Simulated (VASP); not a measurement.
# Ag3Au (Pm-3m) in VASP: a series of runs, part 2 of 2

VASP 6.6.1. Earlier steps stand in the parts before.

## Step 4: Single point, r2SCAN (17.84 Å³/atom)

This run uses another cell than the first one, of 17.84 Å³/atom.

File POSCAR:

```
Ag3Au
1.0
    4.1480313965      0.0000000000      0.0000000000
    0.0000000000      4.1480313965      0.0000000000
    0.0000000000      0.0000000000      4.1480313965
Ag Au
3 1
Direct
    0.5000000000      0.0000000000      0.5000000000
    0.0000000000      0.5000000000      0.5000000000
    0.5000000000      0.5000000000      0.0000000000
    0.0000000000      0.0000000000      0.0000000000
```

File INCAR.step1:

```
SYSTEM = Ag3Au
PREC = Accurate
ENCUT = 520
ISMEAR = 0
SIGMA = 0.1
LREAL = .FALSE.
LASPH = .TRUE.
NELM = 100
NBANDS = 30
GGA = PE
ALGO = Normal
EDIFF = 1E-4
LWAVE = .TRUE.
LCHARG = .FALSE.
```

File INCAR.step2:

```
SYSTEM = Ag3Au
PREC = Accurate
ENCUT = 520
EDIFF = 1E-6
ISMEAR = 0
SIGMA = 0.1
LREAL = .FALSE.
LASPH = .TRUE.
NELM = 100
ALGO = Normal
ISIF = 2
LWAVE = .FALSE.
LCHARG = .FALSE.
METAGGA = R2SCAN
LMIXTAU = .TRUE.
NBANDS = 30
ISTART = 1
```

File KPOINTS:

```
regular mesh
0
G
  10 10 10
  0 0 0
```

Potentials or basis: VASP PAW PBE potentials, release 64 (Ag, Au).

Run with:

```sh
> cat potpaw_PBE.64/Ag/POTCAR potpaw_PBE.64/Au/POTCAR > POTCAR
> cp INCAR.step1 INCAR
> mpirun -np 1 vasp_std > vasp.out
> cp INCAR.step2 INCAR
> mpirun -np 1 vasp_std > vasp.out
```

OUTCAR:

```text
SYSTEM = Ag3Au
   PREC = Accurate
   ENCUT = 520
   EDIFF = 1E-6
   ISMEAR = 0
   LREAL = .FALSE.
   LASPH = .TRUE.
   NELM = 100
   ISIF = 2
   METAGGA = R2SCAN
   ISTART = 1

 ion  position               nearest neighbor table
   1  0.500  0.000  0.500-   2 2.93   3 2.93   4 2.93   3 2.93   4 2.93   2 2.93   3 2.93   3 2.93
                             2 2.93   4 2.93   4 2.93   2 2.93
   2  0.000  0.500  0.500-   1 2.93   3 2.93   4 2.93   3 2.93   4 2.93   1 2.93   4 2.93   4 2.93
                             1 2.93   3 2.93   3 2.93   1 2.93
   3  0.500  0.500  0.000-   1 2.93   2 2.93   4 2.93   1 2.93   2 2.93   1 2.93   4 2.93   1 2.93
                             2 2.93   4 2.93   2 2.93   4 2.93
   4  0.000  0.000  0.000-   1 2.93   2 2.93   3 2.93   1 2.93   2 2.93   2 2.93   3 2.93   2 2.93
                             1 2.93   3 2.93   1 2.93   3 2.93

  LATTYP: Found a simple cubic cell.
 ALAT       =     4.1480313965

  Lattice vectors:

 A1 = (   4.1480313965,   0.0000000000,   0.0000000000)
 A2 = (   0.0000000000,   4.1480313965,   0.0000000000)
[... 174 lines left out ...]
  ---------------------------------------------------
  ext. energy  EPLUGINS =         0.00000000
  ---------------------------------------------------
  free energy    TOTEN  =      -114.88041475 eV

  energy without entropy =     -114.87408425  energy(sigma->0) =     -114.87724950

 E-fermi :   7.9815     XC(G=0): -12.8093

 val. band max:        7.9746671675   @ k =   0.5000   0.5000   0.2000
 cond. band min:       8.0060590778   @ k =   0.5000   0.5000   0.1000
 fundamental gap:      0.0313919103
 Fermi energy:         7.9814759731

 k-point     1 :       0.0000    0.0000    0.0000
  band No.  band energies     occupation
      1      -0.1938      2.00000
      2       1.4392      2.00000
      3       1.4487      2.00000
      4       1.4487      2.00000
      5       1.5703      2.00000
      6       1.5703      2.00000
[... 781 lines left out ...]
     29      18.5540      0.00000
     30      18.6613      0.00000

 [... further k-points ...]
[... 5 lines left out ...]
  --------------------------------------------------------------------------------------
  -------------------------------------------------------------------------------------
  Total       -1.3393840     -1.3393840     -1.3393840      0.0000000      0.0000000     -0.0000000
  in kB      -30.0669648    -30.0669648    -30.0669648      0.0000000      0.0000000     -0.0000000
  external PRESSURE =     -30.0669648 kB  Pullay stress =       0.0000000 kB

 VOLUME and BASIS-vectors are now :
 -----------------------------------------------------------------------------
  energy-cutoff  :      520.00
  volume of cell :       71.37
      direct lattice vectors                 reciprocal lattice vectors
     4.148031397  0.000000000  0.000000000     0.241078214  0.000000000  0.000000000
     0.000000000  4.148031397  0.000000000     0.000000000  0.241078214  0.000000000
     0.000000000  0.000000000  4.148031397     0.000000000  0.000000000  0.241078214

 POSITION                                       TOTAL-FORCE (eV/Angst)
 -----------------------------------------------------------------------------------
      2.07402      0.00000      2.07402         0.000000      0.000000      0.000000
      0.00000      2.07402      2.07402         0.000000      0.000000      0.000000
      2.07402      2.07402      0.00000         0.000000      0.000000      0.000000
      0.00000      0.00000      0.00000         0.000000      0.000000      0.000000
 -----------------------------------------------------------------------------------
    total drift:                                0.000000     -0.000000     -0.000000

  FREE ENERGIE OF THE ION-ELECTRON SYSTEM (eV)
  ---------------------------------------------------
  free  energy   TOTEN  =      -114.8804147453 eV

  energy  without entropy=     -114.8740842495  energy(sigma->0) =     -114.87724950
```

OUTCAR.step1:

```text
SYSTEM = Ag3Au
   PREC = Accurate
   ENCUT = 520
   ISMEAR = 0
   LREAL = .FALSE.
   LASPH = .TRUE.
[... 1025 lines left out ...]
      0.00000      2.07402      2.07402         0.000000      0.000000      0.000000
      2.07402      2.07402      0.00000         0.000000      0.000000      0.000000
      0.00000      0.00000      0.00000         0.000000      0.000000      0.000000
 -----------------------------------------------------------------------------------
    total drift:                                0.000000     -0.000000     -0.000000

  FREE ENERGIE OF THE ION-ELECTRON SYSTEM (eV)
  ---------------------------------------------------
  free  energy   TOTEN  =       -11.5536119730 eV

  energy  without entropy=      -11.5469358972  energy(sigma->0) =      -11.55027394
```

Run time: 2.6 min. Hardware: 1 thread of Intel Xeon Platinum 8488C (Sapphire Rapids), shared host; peak memory 0.26 GiB.

What came out:

- Free energy: -114.8804 eV
- Pressure: -3.0 GPa
- Band gap on the k mesh: zero (bands 22 and 23 overlap by 2.34 eV)

Caveat: the cell stands under tension; the PAW data sets were made with another functional, which shifts forces and pressure a little; spin-orbit coupling is left out, which moves the levels of the heavy elements.

## Step 5: Single point, r2SCAN (18.36 Å³/atom)

This run uses another cell than the first one, of 18.36 Å³/atom.

File POSCAR:

```
Ag3Au
1.0
    4.1879187607      0.0000000000      0.0000000000
    0.0000000000      4.1879187607      0.0000000000
    0.0000000000      0.0000000000      4.1879187607
Ag Au
3 1
Direct
    0.5000000000      0.0000000000      0.5000000000
    0.0000000000      0.5000000000      0.5000000000
    0.5000000000      0.5000000000      0.0000000000
    0.0000000000      0.0000000000      0.0000000000
```

File INCAR.step1:

```
SYSTEM = Ag3Au
  PREC = Accurate
  ENCUT = 520
  ISMEAR = 0
  SIGMA = 0.1
  LREAL = .False.
  LASPH = .True.
  NELM = 100
  NBANDS = 30
  GGA = PE
  ALGO = Normal
  EDIFF = 1E-4
  LWAVE = .True.
  LCHARG = .False.
```

File INCAR.step2:

```
SYSTEM = Ag3Au
  PREC = Accurate
  ENCUT = 520
  EDIFF = 1E-6
  ISMEAR = 0
  SIGMA = 0.1
  LREAL = .False.
  LASPH = .True.
  NELM = 100
  ALGO = Normal
  ISIF = 2
  LWAVE = .False.
  LCHARG = .False.
  METAGGA = R2SCAN
  LMIXTAU = .True.
  NBANDS = 30
  ISTART = 1
```

File KPOINTS:

```
regular mesh
0
Gamma
  10 10 10
  0 0 0
```

Run with:

```sh
> cat potpaw_PBE.64/Ag/POTCAR potpaw_PBE.64/Au/POTCAR > POTCAR
> cp INCAR.step1 INCAR
> mpirun -np 1 vasp_std > vasp.out
> cp INCAR.step2 INCAR
> mpirun -np 1 vasp_std > vasp.out
```

It took 2.6 min on 1 thread of Intel Xeon Platinum 8488C (Sapphire Rapids), shared host; peak memory 0.26 GiB.

It converged, with:

```yaml
Free_energy: -114.8250 eV
Pressure: -5.6 GPa
Band_gap_on_the_k_mesh: zero (bands 22 and 23 overlap by 2.39 eV)
```

Levels at points of the mesh, in eV from the Fermi level:
| k point | band 20 | band 21 | band 22 | band 23 | band 24 | band 25 |
| --- | --- | --- | --- | --- | --- | --- |
| (0.00, 0.00, 0.00) | -2.43 | -2.43 | 1.73 | 1.73 | 1.73 | 5.03 |
| (0.50, 0.00, 0.00) | -3.18 | -3.01 | -2.44 | 5.74 | 5.77 | 5.77 |
| (0.50, 0.50, 0.00) | -3.55 | -1.13 | -0.66 | -0.66 | 0.00 | 8.72 |
| (0.50, 0.50, 0.50) | -2.75 | -0.19 | -0.19 | -0.19 | -0.12 | 1.58 |

Caveat: the cell stands under tension; the PAW data sets were made with another functional, which shifts forces and pressure a little; spin-orbit coupling is left out, which moves the levels of the heavy elements.

## Step 6: The runs side by side

```tsv
cell	gap on the mesh (eV)	pressure (GPa)
a = 4.107 Å, 4 atoms	none	0.2
a = 4.148 Å, 4 atoms	none	-3.0
a = 4.188 Å, 4 atoms	none	-5.6
```

Alike in all rows: task single point; level r2SCAN; potentials or basis VASP PAW PBE potentials, release 64 (Ag, Au); no spin polarisation; k mesh 10 × 10 × 10; cutoff (eV) 520; smearing gaussian 0.1 eV.

Caveats: the PAW data sets were made with another functional, which shifts forces and pressure a little; spin-orbit coupling is left out, which moves the levels of the heavy elements; the cell stands under tension (at least some runs).

Total energies depend on the potentials used, so only differences within one code and one set of settings carry meaning.
